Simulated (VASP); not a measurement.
# TiPd3 (Pm-3m) in VASP: a series of runs

Runs on TiPd3. Level: r2SCAN. Tasks: single point.

All numbers are computed with VASP 6.6.1; they aren't measurements. Logs are shortened: lines on timing, memory, paths and dates and some standing lists are left out, and cuts for length are marked.

## 1. The cell of the first run

The structure is cubic, space group Pm-3m (No. 221). The conventional cell has a = 3.895 Å, b = 3.895 Å, c = 3.895 Å, α = 90.00°, β = 90.00°, γ = 90.00°. Within 3.6 Å of Ti (site symmetry m-3m) lie 12 Pd at 2.75 Å. Pd (site symmetry 4/mmm) has 4 Ti at 2.75 Å and 8 Pd at 2.75 Å within 3.6 Å.

## 2. Single point, r2SCAN

Contents of POSCAR:

```
TiPd3
1.0
    3.8953873100      0.0000000000      0.0000000000
    0.0000000000      3.8953873100      0.0000000000
    0.0000000000      0.0000000000      3.8953873100
Ti Pd
1 3
Direct
    0.0000000000      0.0000000000      0.0000000000
    0.0000000000      0.5000000000      0.5000000000
    0.5000000000      0.0000000000      0.5000000000
    0.5000000000      0.5000000000      0.0000000000
```

Contents of INCAR.step1:

```
SYSTEM = TiPd3
ALGO = Normal
EDIFF = 1E-4
ENCUT = 520
GGA = PE
ISMEAR = -1
LASPH = .TRUE.
LCHARG = .FALSE.
LREAL = .FALSE.
LWAVE = .TRUE.
NBANDS = 29
NELM = 60
PREC = Accurate
SIGMA = 0.1
```

Contents of INCAR.step2:

```
SYSTEM = TiPd3
ALGO = Normal
EDIFF = 1E-6
ENCUT = 520
ISIF = 2
ISMEAR = -1
ISTART = 1
LASPH = .TRUE.
LCHARG = .TRUE.
LELF = .TRUE.
LMIXTAU = .TRUE.
LREAL = .FALSE.
LVHAR = .TRUE.
LWAVE = .FALSE.
METAGGA = R2SCAN
NBANDS = 29
NELM = 60
PREC = Accurate
SIGMA = 0.1
```

Contents of KPOINTS:

```
k-points
0
G
  9 9 9
  0 0 0
```

Potentials or basis: VASP PAW PBE potentials, release 64 (Ti_sv, Pd).

Launch:

```sh
$ cat potpaw_PBE.64/Ti_sv/POTCAR potpaw_PBE.64/Pd/POTCAR > POTCAR
$ cp INCAR.step1 INCAR
$ mpirun -np 1 vasp_std > vasp.out
$ cp INCAR.step2 INCAR
$ mpirun -np 1 vasp_std > vasp.out
```

OUTCAR:

```text
SYSTEM = TiPd3
   EDIFF = 1E-6
   ENCUT = 520
   ISIF = 2
   ISMEAR = -1
   ISTART = 1
   LASPH = .TRUE.
   LREAL = .FALSE.
   METAGGA = R2SCAN
   NELM = 60
   PREC = Accurate

 ion  position               nearest neighbor table
   1  0.000  0.000  0.000-   2 2.75   3 2.75   4 2.75   2 2.75   3 2.75   2 2.75   4 2.75   2 2.75
                             3 2.75   4 2.75   3 2.75   4 2.75
   2  0.000  0.500  0.500-   1 2.75   3 2.75   4 2.75   1 2.75   4 2.75   1 2.75   3 2.75   1 2.75
                             3 2.75   4 2.75   4 2.75   3 2.75
   3  0.500  0.000  0.500-   1 2.75   2 2.75   4 2.75   1 2.75   4 2.75   2 2.75   4 2.75   4 2.75
                             1 2.75   2 2.75   1 2.75   2 2.75
   4  0.500  0.500  0.000-   1 2.75   2 2.75   3 2.75   2 2.75   3 2.75   1 2.75   3 2.75   3 2.75
                             1 2.75   2 2.75   2 2.75   1 2.75

  LATTYP: Found a simple cubic cell.
 ALAT       =     3.8953873100

  Lattice vectors:

 A1 = (   3.8953873100,   0.0000000000,   0.0000000000)
 A2 = (   0.0000000000,   3.8953873100,   0.0000000000)
 A3 = (   0.0000000000,   0.0000000000,   3.8953873100)

Analysis of symmetry for initial positions (statically):
=====================================================================
 Subroutine PRICEL returns:
 Original cell was already a primitive cell.

 Routine SETGRP: Setting up the symmetry group for a
 simple cubic supercell.

 Subroutine GETGRP returns: Found 48 space group operations
 (whereof 48 operations were pure point group operations)
 out of a pool of 48 trial point group operations.

The static configuration has the point symmetry O_h .

Analysis of symmetry for dynamics (positions and initial velocities):
=====================================================================
 Subroutine PRICEL returns:
 Original cell was already a primitive cell.

 Routine SETGRP: Setting up the symmetry group for a
 simple cubic supercell.

 Subroutine GETGRP returns: Found 48 space group operations
 (whereof 48 operations were pure point group operations)
 out of a pool of 48 trial point group operations.

The dynamic configuration has the point symmetry O_h .

 Subroutine INISYM returns: Found 48 space group operations
 (whereof 48 operations are pure point group operations),
 and found     1 'primitive' translations

----------------------------------------------------------------------------------------

                                     Primitive cell

  volume of cell :      59.1088

  direct lattice vectors                    reciprocal lattice vectors
     3.895387310  0.000000000  0.000000000     0.256713882  0.000000000  0.000000000
     0.000000000  3.895387310  0.000000000     0.000000000  0.256713882  0.000000000
     0.000000000  0.000000000  3.895387310     0.000000000  0.000000000  0.256713882

  length of vectors
     3.895387310  3.895387310  3.895387310     0.256713882  0.256713882  0.256713882

  position of ions in fractional coordinates (direct lattice)
     0.000000000  0.000000000  0.000000000
     0.000000000  0.500000000  0.500000000
     0.500000000  0.000000000  0.500000000
     0.500000000  0.500000000  0.000000000

  ion indices of the primitive-cell ions
   primitive index   ion index
                 1           1
                 2           2
                 3           3
                 4           4

----------------------------------------------------------------------------------------

 KPOINTS: k-points

Automatic generation of k-mesh.
 Grid dimensions read from file:
 generate k-points for:    9    9    9

 Generating k-lattice:

  Cartesian coordinates                     Fractional coordinates (reciprocal lattice)
     0.028523765  0.000000000  0.000000000     0.111111111  0.000000000  0.000000000
     0.000000000  0.028523765  0.000000000     0.000000000  0.111111111  0.000000000
     0.000000000  0.000000000  0.028523765     0.000000000  0.000000000  0.111111111

  Length of vectors
     0.028523765  0.028523765  0.028523765

  Shift w.r.t. Gamma in fractional coordinates (k-lattice)
     0.000000000  0.000000000  0.000000000

 Subroutine IBZKPT returns following result:
 ===========================================

 Found     35 irreducible k-points:

 Following reciprocal coordinates:
            Coordinates               Weight
  0.000000  0.000000  0.000000      1.000000
  0.111111  0.000000  0.000000      6.000000
  0.222222  0.000000  0.000000      6.000000
  0.333333  0.000000  0.000000      6.000000
  0.444444  0.000000  0.000000      6.000000
  0.111111  0.111111  0.000000     12.000000
[... 16 lines left out ...]
  0.333333  0.333333  0.111111     24.000000
  0.444444  0.333333  0.111111     48.000000
 [... further k-points ...]
   k-points           NKPTS =     35   k-points in BZ     NKDIM =     35   number of bands    NBANDS=     29
   number of dos      NEDOS =    301   number of ions     NIONS =      4
   total plane-waves  NPLWV =  27000
   dimension x,y,z NGX =    30 NGY =   30 NGZ =   30
   dimension x,y,z NGXF=    60 NGYF=   60 NGZF=   60
   ions per type =               1   3
   NGX,Y,Z   is equivalent  to a cutoff of  12.80, 12.80, 12.80 a.u.
   NGXF,Y,Z  is equivalent  to a cutoff of  25.61, 25.61, 25.61 a.u.
 SYSTEM =  TiPd3
   PREC   = accura    normal or accurate (medium, high low for compatibility)
   ISTART =      1    job   : 0-new  1-cont  2-samecut
   ICHARG =      0    charge: 1-file 2-atom 10-const
   ISPIN  =      1    spin polarized calculation?
   LNONCOLLINEAR =      F non collinear calculations
   LSORBIT =      F    spin-orbit coupling
   LASPH  =      T    aspherical Exc in radial PAW
   ENCUT  =  520.0 eV  38.22 Ry    6.18 a.u.   7.24  7.24  7.24*2*pi/ulx,y,z
   NELM   =     60;   NELMIN=  2; NELMDL=  0     # of ELM steps
   EDIFF  = 0.1E-05   stopping-criterion for ELM
   LREAL  =      F    real-space projection
   EDIFFG = 0.1E-04   stopping-criterion for IOM
   NSW    =      0    number of steps for IOM
   IBRION =     -1    ionic relax: 0-MD 1-quasi-New 2-CG
   NFREE  =      0    steps in history (QN), initial steepest desc. (CG)
   ISIF   =      2    stress and relaxation
   ISYM   =      2    0-nonsym 1-usesym 2-fastsym
   POTIM  = 0.5000    time-step for ionic-motion
   TEBEG  =    0.0;   TEEND  =   0.0 temperature during run
   PSTRESS=    0.0 pullay stress
   NELECT =      42.0000    total number of electrons
   NUPDOWN=      -1.0000    fix difference up-down
   EMIN   =  10.00;   EMAX   =-10.00  energy-range for DOS
   EFERMI =   0.00;   METHOD = LEGACY
   ISMEAR =    -1;   SIGMA  =   0.10  broadening in eV -4-tet -1-fermi 0-gaus
   EFERMI_NEDOS =   21; number of points for ismear=-14 and -15
   IALGO  =     38    algorithm
   IMIX   =      4    mixing-type and parameters
     AMIX     =   0.40;   BMIX     =  1.00
     AMIX_MAG =   1.60;   BMIX_MAG =  1.00
  volume/ion in A,a.u.               =      14.78        99.72
  Fermi-wavevector in a.u.,A,eV,Ry     =   1.460856  2.760617 29.036180  2.134099
  Thomas-Fermi vector in A             =   2.577256
   LORBIT       =      0    0 simple, 1 ext, 2 COOP (PROOUT), +10 PAW based schemes
   METAGGA = R2SCAN    functional components
   LHFCALC =     F    Hartree Fock is set to
   AEXX    =    0.0000 exact exchange contribution
   IVDW    =     0    specifies the selected vdW correction
   LEPSILON=     F    determine dielectric tensor
   LRPA    =     F    only Hartree local field effects (RPA)
 non-spin polarized calculation
  energy-cutoff  :      520.00
  volume of cell :       59.11
 maximum number of plane-waves:      1604
 NGX is ok and might be reduce to    30
   NGX = 15   NGY = 15   NGZ = 15

 number of electron      42.0000022 magnetization

 Free energy of the ion-electron system (eV)
  ---------------------------------------------------
  ext. energy  EPLUGINS =         0.00000000
  ---------------------------------------------------
  free energy    TOTEN  =       -84.46993884 eV

  energy without entropy =      -84.42249856  energy(sigma->0) =      -84.44621870

 E-fermi :  10.6563     XC(G=0): -14.0260

 val. band max:       10.5473115299   @ k =   0.2222   0.1111   0.0000
 cond. band min:      10.6578958802   @ k =   0.4444   0.0000   0.0000
 fundamental gap:      0.1105843503
 Fermi energy:        10.6562996624

 k-point     1 :       0.0000    0.0000    0.0000
  band No.  band energies     occupation
      1     -49.9262      2.00000
      2     -25.0905      2.00000
      3     -25.0905      2.00000
      4     -25.0905      2.00000
      5       2.5110      2.00000
      6       4.3195      2.00000
[... 21 lines left out ...]
     28      13.2890      0.00000
     29      20.9226      0.00000

 k-point     2 :       0.1111    0.0000    0.0000
  band No.  band energies     occupation
      1     -49.9260      2.00000
      2     -25.0934      2.00000
      3     -25.0909      2.00000
      4     -25.0909      2.00000
      5       2.6672      2.00000
      6       4.4095      2.00000
[... 21 lines left out ...]
     28      14.1169      0.00000
     29      20.8826      0.00000

 k-point     3 :       0.2222    0.0000    0.0000
  band No.  band energies     occupation
      1     -49.9255      2.00000
      2     -25.1005      2.00000
      3     -25.0918      2.00000
      4     -25.0918      2.00000
      5       3.1174      2.00000
      6       4.6564      2.00000
[... 21 lines left out ...]
     28      15.4553      0.00000
     29      20.7662      0.00000

 k-point     4 :       0.3333    0.0000    0.0000
  band No.  band energies     occupation
      1     -49.9250      2.00000
      2     -25.1087      2.00000
      3     -25.0929      2.00000
      4     -25.0929      2.00000
      5       3.7872      2.00000
      6       4.8982      2.00000
[... 597 lines left out ...]
     28      16.6802      0.00000
     29      18.4174      0.00000

 k-point    23 :       0.3333    0.3333    0.1111
  band No.  band energies     occupation
      1     -49.9243      2.00000
      2     -25.1075      2.00000
      3     -25.1042      2.00000
      4     -25.0961      2.00000
      5       4.7240      2.00000
      6       5.3178      2.00000
[... 21 lines left out ...]
     28      16.3093      0.00000
     29      18.3245      0.00000

 k-point    24 :       0.4444    0.3333    0.1111
  band No.  band energies     occupation
      1     -49.9241      2.00000
      2     -25.1095      2.00000
      3     -25.1051      2.00000
      4     -25.0966      2.00000
      5       5.1241      2.00000
      6       5.3857      2.00000
[... 21 lines left out ...]
     28      15.2854      0.00000
     29      19.2007      0.00000

 [... further k-points ...]
[... 5 lines left out ...]
  --------------------------------------------------------------------------------------
  -------------------------------------------------------------------------------------
  Total        0.1873473      0.1873473      0.1873473      0.0000000      0.0000000     -0.0000000
  in kB        5.0781572      5.0781572      5.0781572      0.0000000      0.0000000     -0.0000000
  external PRESSURE =       5.0781572 kB  Pullay stress =       0.0000000 kB

 VOLUME and BASIS-vectors are now :
 -----------------------------------------------------------------------------
  energy-cutoff  :      520.00
  volume of cell :       59.11
      direct lattice vectors                 reciprocal lattice vectors
     3.895387310  0.000000000  0.000000000     0.256713882  0.000000000  0.000000000
     0.000000000  3.895387310  0.000000000     0.000000000  0.256713882  0.000000000
     0.000000000  0.000000000  3.895387310     0.000000000  0.000000000  0.256713882

 POSITION                                       TOTAL-FORCE (eV/Angst)
 -----------------------------------------------------------------------------------
      0.00000      0.00000      0.00000         0.000000      0.000000      0.000000
      0.00000      1.94769      1.94769         0.000000      0.000000      0.000000
      1.94769      0.00000      1.94769         0.000000      0.000000      0.000000
      1.94769      1.94769      0.00000         0.000000      0.000000      0.000000
 -----------------------------------------------------------------------------------
    total drift:                                0.000000      0.000000     -0.000000

  FREE ENERGIE OF THE ION-ELECTRON SYSTEM (eV)
  ---------------------------------------------------
  free  energy   TOTEN  =       -84.4699388365 eV

  energy  without entropy=      -84.4224985585  energy(sigma->0) =      -84.44621870
```

Run time: 1.8 min. Hardware: 1 thread of Intel Xeon 6975P-C (Granite Rapids), shared host; peak memory 0.2 GiB.

What came out:

| Property | Result |
| --- | --- |
| Free energy | -84.4699 eV |
| Pressure | 0.5 GPa |
| Band gap on the k mesh | zero (bands 21 and 22 overlap by 1.28 eV) |

Caveat: the PAW data sets were made with another functional, which shifts forces and pressure a little.

(Part 1 of 2 ends here.)
